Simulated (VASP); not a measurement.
# NaWO3 (Pm-3m) in VASP: single point with PBEsol

Aim: the single point of NaWO3 with PBEsol.

Program: VASP 6.6.1. These are calculated values, not measurements. Logs are shortened: lines on timing, memory, paths and dates and some standing lists are left out, and cuts for length are marked.

### Step 1. The cell of the first run

Symmetry: Pm-3m, No. 221, cubic system. The conventional cell has a = 3.860 Å, b = 3.860 Å, c = 3.860 Å, α = 90.00°, β = 90.00°, γ = 90.00°. Na (site symmetry m-3m) has 12 O at 2.73 Å and 8 W at 3.34 Å within 3.6 Å. W (site symmetry m-3m) has 6 O at 1.93 Å within 2.6 Å. O (site symmetry 4/mmm) has 2 W at 1.93 Å within 2.6 Å.

### Step 2. Single point, PBEsol

File INCAR:

```
SYSTEM = NaWO3
PREC = Accurate ; ENCUT = 520
EDIFF = 1E-6 ; ISMEAR = -1
SIGMA = 0.05 ; LREAL = .FALSE.
LASPH = .TRUE. ; NELM = 80
ALGO = Normal ; ISIF = 2
LWAVE = .FALSE. ; LCHARG = .FALSE.
GGA = PS ; NBANDS = 28
```

File KPOINTS:

```
regular mesh
0
G
  7 7 7
  0 0 0
```

File POSCAR:

```
NaWO3
1.0
    3.8600000000      0.0000000000      0.0000000000
    0.0000000000      3.8600000000      0.0000000000
    0.0000000000      0.0000000000      3.8600000000
Na W O
1 1 3
Direct
    0.0000000000      0.0000000000      0.0000000000
    0.5000000000      0.5000000000      0.5000000000
    0.5000000000      0.5000000000      0.0000000000
    0.0000000000      0.5000000000      0.5000000000
    0.5000000000      0.0000000000      0.5000000000
```

Potentials or basis: VASP PAW PBE potentials, release 64 (Na_pv, W_sv, O).

Run with:

```
$ cat potpaw_PBE.64/Na_pv/POTCAR potpaw_PBE.64/W_sv/POTCAR potpaw_PBE.64/O/POTCAR > POTCAR
$ mpirun -np 1 vasp_std > vasp.out
```

OUTCAR:

```text
SYSTEM = NaWO3
   PREC = Accurate
   ENCUT = 520
   EDIFF = 1E-6
   ISMEAR = -1
   LREAL = .FALSE.
   LASPH = .TRUE.
   NELM = 80
   ISIF = 2
   GGA = PS

 ion  position               nearest neighbor table
   1  0.000  0.000  0.000-
   2  0.500  0.500  0.500-   3 1.93   4 1.93   5 1.93   3 1.93   5 1.93   4 1.93
   3  0.500  0.500  0.000-   2 1.93   2 1.93
   4  0.000  0.500  0.500-   2 1.93   2 1.93
   5  0.500  0.000  0.500-   2 1.93   2 1.93

  LATTYP: Found a simple cubic cell.
 ALAT       =     3.8600000000

  Lattice vectors:

 A1 = (   3.8600000000,   0.0000000000,   0.0000000000)
 A2 = (   0.0000000000,   3.8600000000,   0.0000000000)
 A3 = (   0.0000000000,   0.0000000000,   3.8600000000)

Analysis of symmetry for initial positions (statically):
=====================================================================
 Subroutine PRICEL returns:
 Original cell was already a primitive cell.

 Routine SETGRP: Setting up the symmetry group for a
 simple cubic supercell.

 Subroutine GETGRP returns: Found 48 space group operations
 (whereof 48 operations were pure point group operations)
 out of a pool of 48 trial point group operations.

The static configuration has the point symmetry O_h .

Analysis of symmetry for dynamics (positions and initial velocities):
=====================================================================
 Subroutine PRICEL returns:
 Original cell was already a primitive cell.

 Routine SETGRP: Setting up the symmetry group for a
 simple cubic supercell.

 Subroutine GETGRP returns: Found 48 space group operations
 (whereof 48 operations were pure point group operations)
 out of a pool of 48 trial point group operations.

The dynamic configuration has the point symmetry O_h .

 Subroutine INISYM returns: Found 48 space group operations
 (whereof 48 operations are pure point group operations),
 and found     1 'primitive' translations

----------------------------------------------------------------------------------------

                                     Primitive cell

  volume of cell :      57.5125

  direct lattice vectors                    reciprocal lattice vectors
     3.860000000  0.000000000  0.000000000     0.259067358  0.000000000  0.000000000
     0.000000000  3.860000000  0.000000000     0.000000000  0.259067358  0.000000000
     0.000000000  0.000000000  3.860000000     0.000000000  0.000000000  0.259067358

  length of vectors
     3.860000000  3.860000000  3.860000000     0.259067358  0.259067358  0.259067358

  position of ions in fractional coordinates (direct lattice)
     0.000000000  0.000000000  0.000000000
     0.500000000  0.500000000  0.500000000
     0.500000000  0.500000000  0.000000000
     0.000000000  0.500000000  0.500000000
     0.500000000  0.000000000  0.500000000

  ion indices of the primitive-cell ions
   primitive index   ion index
                 1           1
                 2           2
                 3           3
                 4           4
                 5           5

----------------------------------------------------------------------------------------

 KPOINTS: regular mesh

Automatic generation of k-mesh.
 Grid dimensions read from file:
 generate k-points for:    7    7    7

 Generating k-lattice:

  Cartesian coordinates                     Fractional coordinates (reciprocal lattice)
     0.037009623  0.000000000  0.000000000     0.142857143  0.000000000  0.000000000
     0.000000000  0.037009623  0.000000000     0.000000000  0.142857143  0.000000000
     0.000000000  0.000000000  0.037009623     0.000000000  0.000000000  0.142857143

  Length of vectors
     0.037009623  0.037009623  0.037009623

  Shift w.r.t. Gamma in fractional coordinates (k-lattice)
     0.000000000  0.000000000  0.000000000

 Subroutine IBZKPT returns following result:
 ===========================================

 Found     20 irreducible k-points:

 Following reciprocal coordinates:
            Coordinates               Weight
  0.000000  0.000000  0.000000      1.000000
  0.142857  0.000000  0.000000      6.000000
  0.285714  0.000000  0.000000      6.000000
  0.428571  0.000000  0.000000      6.000000
  0.142857  0.142857  0.000000     12.000000
  0.285714  0.142857  0.000000     24.000000
[... 12 lines left out ...]
  0.428571  0.428571  0.285714     24.000000
  0.428571  0.428571  0.428571      8.000000
   k-points           NKPTS =     20   k-points in BZ     NKDIM =     20   number of bands    NBANDS=     28
   number of dos      NEDOS =    301   number of ions     NIONS =      5
   total plane-waves  NPLWV =  27000
   dimension x,y,z NGX =    30 NGY =   30 NGZ =   30
   dimension x,y,z NGXF=    60 NGYF=   60 NGZF=   60
   ions per type =               1   1   3
   NGX,Y,Z   is equivalent  to a cutoff of  12.92, 12.92, 12.92 a.u.
   NGXF,Y,Z  is equivalent  to a cutoff of  25.84, 25.84, 25.84 a.u.
 SYSTEM =  NaWO3
   PREC   = accura    normal or accurate (medium, high low for compatibility)
   ISTART =      0    job   : 0-new  1-cont  2-samecut
   ICHARG =      2    charge: 1-file 2-atom 10-const
   ISPIN  =      1    spin polarized calculation?
   LNONCOLLINEAR =      F non collinear calculations
   LSORBIT =      F    spin-orbit coupling
   LASPH  =      T    aspherical Exc in radial PAW
   ENCUT  =  520.0 eV  38.22 Ry    6.18 a.u.   7.18  7.18  7.18*2*pi/ulx,y,z
   NELM   =     80;   NELMIN=  2; NELMDL= -5     # of ELM steps
   EDIFF  = 0.1E-05   stopping-criterion for ELM
   LREAL  =      F    real-space projection
   EDIFFG = 0.1E-04   stopping-criterion for IOM
   NSW    =      0    number of steps for IOM
   IBRION =     -1    ionic relax: 0-MD 1-quasi-New 2-CG
   NFREE  =      0    steps in history (QN), initial steepest desc. (CG)
   ISIF   =      2    stress and relaxation
   ISYM   =      2    0-nonsym 1-usesym 2-fastsym
   POTIM  = 0.5000    time-step for ionic-motion
   TEBEG  =    0.0;   TEEND  =   0.0 temperature during run
   PSTRESS=    0.0 pullay stress
   NELECT =      39.0000    total number of electrons
   NUPDOWN=      -1.0000    fix difference up-down
   EMIN   =  10.00;   EMAX   =-10.00  energy-range for DOS
   EFERMI =   0.00;   METHOD = LEGACY
   ISMEAR =    -1;   SIGMA  =   0.05  broadening in eV -4-tet -1-fermi 0-gaus
   EFERMI_NEDOS =   21; number of points for ismear=-14 and -15
   IALGO  =     38    algorithm
   IMIX   =      4    mixing-type and parameters
     AMIX     =   0.40;   BMIX     =  1.00
     AMIX_MAG =   1.60;   BMIX_MAG =  1.00
  volume/ion in A,a.u.               =      11.50        77.62
  Fermi-wavevector in a.u.,A,eV,Ry     =   1.438277  2.717949 28.145548  2.068639
  Thomas-Fermi vector in A             =   2.557261
   LORBIT       =      0    0 simple, 1 ext, 2 COOP (PROOUT), +10 PAW based schemes
   GGA     = PS    functional components
   LHFCALC =     F    Hartree Fock is set to
   AEXX    =    0.0000 exact exchange contribution
   IVDW    =     0    specifies the selected vdW correction
   LEPSILON=     F    determine dielectric tensor
   LRPA    =     F    only Hartree local field effects (RPA)
 non-spin polarized calculation
  energy-cutoff  :      520.00
  volume of cell :       57.51
 maximum number of plane-waves:      1562
 NGX is ok and might be reduce to    30
   NGX = 15   NGY = 15   NGZ = 15

 number of electron      39.0000041 magnetization

 Free energy of the ion-electron system (eV)
  ---------------------------------------------------
  ext. energy  EPLUGINS =         0.00000000
  ---------------------------------------------------
  free energy    TOTEN  =       -41.64994395 eV

  energy without entropy =      -41.63852961  energy(sigma->0) =      -41.64423678

 E-fermi :   5.9118     XC(G=0): -11.0757

 val. band max:        5.8879043313   @ k =   0.1429   0.1429   0.1429
 cond. band min:       6.6275007578   @ k =   0.2857   0.2857   0.0000
 fundamental gap:      0.7395964265
 Fermi energy:         5.9117878337

 k-point     1 :       0.0000    0.0000    0.0000
  band No.  band energies     occupation
      1     -70.0012      2.00000
      2     -34.2969      2.00000
      3     -34.2969      2.00000
      4     -34.2969      2.00000
      5     -18.3177      2.00000
      6     -18.3177      2.00000
[... 20 lines left out ...]
     27      14.5594      0.00000
     28      17.0998      0.00000

 k-point     2 :       0.1429    0.0000    0.0000
  band No.  band energies     occupation
      1     -70.0011      2.00000
      2     -34.3115      2.00000
      3     -34.2962      2.00000
      4     -34.2962      2.00000
      5     -18.3258      2.00000
      6     -18.3174      2.00000
[... 20 lines left out ...]
     27      14.8887      0.00000
     28      17.0900      0.00000

 k-point     3 :       0.2857    0.0000    0.0000
  band No.  band energies     occupation
      1     -70.0009      2.00000
      2     -34.3440      2.00000
      3     -34.2948      2.00000
      4     -34.2948      2.00000
      5     -18.3435      2.00000
      6     -18.3167      2.00000
[... 20 lines left out ...]
     27      15.6994      0.00000
     28      17.7408      0.00000

 k-point     4 :       0.4286    0.0000    0.0000
  band No.  band energies     occupation
      1     -70.0007      2.00000
      2     -34.3699      2.00000
      3     -34.2936      2.00000
      4     -34.2936      2.00000
      5     -18.3575      2.00000
      6     -18.3161      2.00000
[... 454 lines left out ...]
     27      15.0176      0.00000
     28      15.7184      0.00000

 k-point    19 :       0.4286    0.4286    0.2857
  band No.  band energies     occupation
      1     -69.9999      2.00000
      2     -34.3641      2.00000
      3     -34.3640      2.00000
      4     -34.3371      2.00000
      5     -18.3349      2.00000
      6     -18.3340      2.00000
[... 20 lines left out ...]
     27      15.7240      0.00000
     28      15.7601      0.00000

 k-point    20 :       0.4286    0.4286    0.4286
  band No.  band energies     occupation
      1     -69.9997      2.00000
      2     -34.3628      2.00000
      3     -34.3627      2.00000
      4     -34.3627      2.00000
      5     -18.3324      2.00000
      6     -18.3317      2.00000
[... 20 lines left out ...]
     27      15.7953      0.00000
     28      15.7953      0.00000

------------------------ aborting loop because EDIFF is reached ----------------------------------------

  FORCE on cell =-STRESS in cart. coord.  units (eV):
  Direction    XX          YY          ZZ          XY          YZ          ZX
  --------------------------------------------------------------------------------------
  -------------------------------------------------------------------------------------
  Total        1.4697671      1.4697671      1.4697671     -0.0000000      0.0000000     -0.0000000
  in kB       40.9446519     40.9446519     40.9446519     -0.0000000      0.0000000     -0.0000000
  external PRESSURE =      40.9446519 kB  Pullay stress =       0.0000000 kB

 VOLUME and BASIS-vectors are now :
 -----------------------------------------------------------------------------
  energy-cutoff  :      520.00
  volume of cell :       57.51
      direct lattice vectors                 reciprocal lattice vectors
     3.860000000  0.000000000  0.000000000     0.259067358  0.000000000  0.000000000
     0.000000000  3.860000000  0.000000000     0.000000000  0.259067358  0.000000000
     0.000000000  0.000000000  3.860000000     0.000000000  0.000000000  0.259067358

 POSITION                                       TOTAL-FORCE (eV/Angst)
 -----------------------------------------------------------------------------------
      0.00000      0.00000      0.00000         0.000000      0.000000      0.000000
      1.93000      1.93000      1.93000         0.000000      0.000000      0.000000
      1.93000      1.93000      0.00000         0.000000      0.000000      0.000000
      0.00000      1.93000      1.93000         0.000000      0.000000      0.000000
      1.93000      0.00000      1.93000         0.000000      0.000000      0.000000
 -----------------------------------------------------------------------------------
    total drift:                                0.000000      0.000000     -0.000000

  FREE ENERGIE OF THE ION-ELECTRON SYSTEM (eV)
  ---------------------------------------------------
  free  energy   TOTEN  =       -41.6499439495 eV

  energy  without entropy=      -41.6385296085  energy(sigma->0) =      -41.64423678
```

Run time: 26 s. Hardware: 1 thread of Intel Xeon Platinum 8259CL at 2.50GHz (Skylake/Cascade Lake), shared host; peak memory 0.18 GiB.

What came out:

```
Free energy : -41.6499 eV
Pressure    : 4.1 GPa
```

Caveat: the PAW data sets were made with another functional, which shifts forces and pressure a little; spin-orbit coupling is left out, which moves the levels of the heavy elements; an odd number of electrons without spin polarisation forces a metal; a magnetic or distorted state may lie lower.
